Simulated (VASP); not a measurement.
# HfOs (P4/mmm) in VASP: notebook, part 3 of 3

VASP 6.6.1. The steps go on from the part before.

**4. Electric field gradients, PBEsol (equal xx and yy strain of -1 %)**

INCAR reads:

```
ALGO = Normal ; EDIFF = 1E-8
ENCUT = 520 ; GGA = PS
ISIF = 2 ; ISMEAR = -1
LASPH = T ; LCHARG = F
LEFG = T ; LREAL = F
LWAVE = F ; NBANDS = 16
NELM = 60 ; PREC = Accurate
SIGMA = 0.05
```

KPOINTS reads:

```
k-points
0
Gamma
  10 10 10
```

POSCAR reads:

```
HfOs
1.0
    3.2066100000      0.0000000000      0.0000000000
    0.0000000000      3.2066100000      0.0000000000
    0.0000000000      0.0000000000      3.2390000000
Hf Os
1 1
Direct
    0.0000000000      0.0000000000      0.0000000000
    0.5000000000      0.5000000000      0.5000000000
```

Potentials or basis: VASP PAW PBE potentials, release 64 (Hf_pv, Os).

Run with:

```bash
> cat potpaw_PBE.64/Hf_pv/POTCAR potpaw_PBE.64/Os/POTCAR > POTCAR
> mpirun -np 1 vasp_std > vasp.out
```

OUTCAR:

```text
EDIFF = 1E-8
   ENCUT = 520
   GGA = PS
   ISIF = 2
   ISMEAR = -1
   LASPH = T
   LREAL = F
   NELM = 60
   PREC = Accurate

 ion  position               nearest neighbor table
   1  0.000  0.000  0.000-   2 2.79   2 2.79   2 2.79   2 2.79   2 2.79   2 2.79   2 2.79   2 2.79

   2  0.500  0.500  0.500-   1 2.79   1 2.79   1 2.79   1 2.79   1 2.79   1 2.79   1 2.79   1 2.79

  LATTYP: Found a simple tetragonal cell.
 ALAT       =     3.2066100000
 C/A-ratio  =     1.0101010101

  Lattice vectors:

 A1 = (   3.2066100000,   0.0000000000,   0.0000000000)
 A2 = (   0.0000000000,   3.2066100000,   0.0000000000)
 A3 = (   0.0000000000,   0.0000000000,   3.2390000000)

Analysis of symmetry for initial positions (statically):
=====================================================================
 Subroutine PRICEL returns:
 Original cell was already a primitive cell.

 Routine SETGRP: Setting up the symmetry group for a
 simple tetragonal supercell.

 Subroutine GETGRP returns: Found 16 space group operations
 (whereof 16 operations were pure point group operations)
 out of a pool of 16 trial point group operations.

The static configuration has the point symmetry D_4h.

Analysis of symmetry for dynamics (positions and initial velocities):
=====================================================================
 Subroutine PRICEL returns:
 Original cell was already a primitive cell.

 Routine SETGRP: Setting up the symmetry group for a
 simple tetragonal supercell.

 Subroutine GETGRP returns: Found 16 space group operations
 (whereof 16 operations were pure point group operations)
 out of a pool of 16 trial point group operations.
[... 160 lines left out ...]
      3     -23.0665      2.00000
      4      -1.9994      2.00000
      5       1.6511      2.00000
      6       1.6808      2.00000
[... 433 lines left out ...]
      3     -23.0581      2.00000
      4      -0.8857      2.00000
      5       2.2038      2.00000
      6       2.4546      2.00000
[... 8 lines left out ...]
     15      14.1437      0.00000
     16      17.9534      0.00000

 [... further k-points ...]

------------------------ aborting loop because EDIFF is reached ----------------------------------------

  FORCE on cell =-STRESS in cart. coord.  units (eV):
  Direction    XX          YY          ZZ          XY          YZ          ZX
  --------------------------------------------------------------------------------------
  -------------------------------------------------------------------------------------
  Total        0.2515006      0.2515006     -0.3855208      0.0000000      0.0000000      0.0000000
  in kB       12.0989155     12.0989155    -18.5462098      0.0000000      0.0000000      0.0000000
  external PRESSURE =       1.8838737 kB  Pullay stress =       0.0000000 kB

 VOLUME and BASIS-vectors are now :
 -----------------------------------------------------------------------------
  energy-cutoff  :      520.00
  volume of cell :       33.30
      direct lattice vectors                 reciprocal lattice vectors
     3.206610000  0.000000000  0.000000000     0.311855823  0.000000000  0.000000000
     0.000000000  3.206610000  0.000000000     0.000000000  0.311855823  0.000000000
     0.000000000  0.000000000  3.239000000     0.000000000  0.000000000  0.308737265

 POSITION                                       TOTAL-FORCE (eV/Angst)
 -----------------------------------------------------------------------------------
      0.00000      0.00000      0.00000         0.000000      0.000000      0.000000
      1.60330      1.60330      1.61950         0.000000      0.000000      0.000000
 -----------------------------------------------------------------------------------
    total drift:                                0.000000      0.000000     -0.000000

  FREE ENERGIE OF THE ION-ELECTRON SYSTEM (eV)
  ---------------------------------------------------
  free  energy   TOTEN  =       -24.1430895523 eV

  energy  without entropy=      -24.1399579030  energy(sigma->0) =      -24.14152373

 Electric field gradients (V/A^2)
---------------------------------------------------------------------
 ion       V_xx      V_yy      V_zz      V_xy      V_xz      V_yz
---------------------------------------------------------------------
   1       0.976     0.976    -1.953     0.000     0.000     0.000
   2     -12.982   -12.982    25.965    -0.000     0.000    -0.000
---------------------------------------------------------------------

 Electric field gradients after diagonalization (V/A^2)
 (convention: |V_zz| > |V_xx| > |V_yy|)
----------------------------------------------------------------------
 ion       V_xx      V_yy      V_zz     asymmetry (V_yy - V_xx)/ V_zz
----------------------------------------------------------------------
   1       0.976     0.976    -1.953       0.000
   2     -12.982   -12.982    25.965       0.000
----------------------------------------------------------------------

           NMR quadrupolar parameters

 Cq : quadrupolar parameter    Cq=e*Q*V_zz/h
 eta: asymmetry parameters     (V_yy - V_xx)/ V_zz
 Q  : nuclear electric quadrupole moment in mb (millibarn)
----------------------------------------------------------------------
 ion       Cq(MHz)       eta       Q (mb)
----------------------------------------------------------------------
   1      -0.005       0.000       1.000
   2       0.063       0.000       1.000
----------------------------------------------------------------------
```

OSZICAR:

```text
N       E                     dE             d eps       ncg     rms          rms(c)
DAV:   1     0.672909807991E+02    0.67291E+02   -0.92289E+03  4032   0.108E+03
DAV:   2    -0.222853906960E+02   -0.89576E+02   -0.81457E+02  4896   0.285E+02
DAV:   3    -0.251118651888E+02   -0.28265E+01   -0.27948E+01  5104   0.379E+01
DAV:   4    -0.251354227881E+02   -0.23558E-01   -0.23552E-01  4904   0.417E+00
DAV:   5    -0.251357382880E+02   -0.31550E-03   -0.31549E-03  5232   0.393E-01    0.717E+01
DAV:   6    -0.244107878847E+02    0.72495E+00   -0.10544E+00  5424   0.741E+00    0.381E+01
DAV:   7    -0.242512318081E+02    0.15956E+00   -0.92575E-01  5144   0.681E+00    0.129E+01
DAV:   8    -0.241474946341E+02    0.10374E+00   -0.32945E-01  5472   0.445E+00    0.163E+00
DAV:   9    -0.241431666678E+02    0.43280E-02   -0.27840E-02  5152   0.131E+00    0.794E-01
DAV:  10    -0.241430874097E+02    0.79258E-04   -0.50036E-04  5064   0.174E-01    0.672E-02
DAV:  11    -0.241430898906E+02   -0.24809E-05   -0.12527E-05  5272   0.311E-02    0.102E-01
DAV:  12    -0.241430895833E+02    0.30726E-06   -0.48483E-06  5528   0.167E-02    0.862E-03
DAV:  13    -0.241430896425E+02   -0.59160E-07   -0.29921E-07  5120   0.435E-03    0.928E-03
DAV:  14    -0.241430895597E+02    0.82755E-07   -0.38635E-08  5000   0.148E-03    0.190E-03
DAV:  15    -0.241430895523E+02    0.74160E-08   -0.31770E-09  3024   0.474E-04
   1 F= -.24143090E+02 E0= -.24141524E+02  d E =-.313165E-02
```

stdout:

```text
POSCAR found type information on POSCAR HfOs
 POSCAR found :  2 types and       2 ions
 scaLAPACK will be used
 -----------------------------------------------------------------------------
|                                                                             |
|                                                                             |
|     You enforced a specific xc type in the INCAR file but a different       |
|     I HOPE YOU KNOW WHAT YOU ARE DOING!                                     |
|                                                                             |
 -----------------------------------------------------------------------------

 LDA part: xc-table for (Slater+PW92), standard interpolation
 POSCAR, INCAR and KPOINTS ok, starting setup
 FFT: planning ... GRIDC
 FFT: planning ... GRID_SOFT
 FFT: planning ... GRID
 WAVECAR not read
 entering main loop
ion   1

ion   2
```

Run time: 17 s. Hardware: 1 thread of Intel Xeon 6975P-C (Granite Rapids), shared host; peak memory 0.19 GiB.

Results:

| Property | Result |
| --- | --- |
| Free energy | -24.1431 eV |
| Pressure | 0.2 GPa |
| Band gap on the k mesh | zero (bands 9 and 10 overlap by 1.51 eV) |
| Largest electric field gradient by atom | Hf -2.0; Os +26.0 V/Å² |

Stress tensor (GPa, compression positive):
```
 1.21  0.00  0.00
 0.00  1.21  0.00
 0.00  0.00 -1.85
```

Levels at points of the mesh, in eV from the Fermi level:
| k point | band 5 | band 6 | band 7 | band 8 | band 9 | band 10 | band 11 | band 12 | band 13 | band 14 |
| --- | --- | --- | --- | --- | --- | --- | --- | --- | --- | --- |
| (0.00, 0.00, 0.00) | -5.55 | -5.52 | -1.70 | -1.70 | -1.60 | 2.42 | 2.57 | 6.16 | 6.18 | 6.18 |
| (0.50, 0.00, 0.00) | -4.58 | -3.75 | -1.91 | -1.83 | -1.04 | -0.75 | 1.11 | 1.22 | 1.35 | 4.15 |
| (0.50, 0.50, 0.00) | -5.76 | -3.58 | -3.58 | 0.54 | 0.75 | 0.92 | 0.92 | 3.44 | 6.27 | 6.52 |
| (0.00, 0.00, 0.50) | -4.66 | -3.77 | -1.82 | -1.82 | -1.10 | -0.69 | 0.91 | 1.39 | 1.39 | 4.21 |
| (0.50, 0.00, 0.50) | -5.77 | -3.47 | -3.46 | 0.42 | 0.65 | 0.84 | 0.84 | 3.24 | 6.17 | 6.48 |
| (0.50, 0.50, 0.50) | -3.27 | -3.27 | -2.21 | -2.13 | -2.13 | 0.54 | 0.63 | 4.28 | 6.37 | 6.48 |

Electric field gradients, principal values (V/Å²):
| atom | least | middle | greatest (by size) |
| --- | --- | --- | --- |
| 1 Hf | 0.976 | 0.976 | -1.953 |
| 2 Os | -12.982 | -12.982 | 25.965 |

Caveat: the cell differs from its parent crystal (equal xx and yy strain of -1 %); without QUAD_EFG the Cq values of the log hold for a quadrupole moment of 1 mb, not for the nuclei; the PAW data sets were made with another functional, which shifts forces and pressure a little; spin-orbit coupling is left out, which moves the levels of the heavy elements.
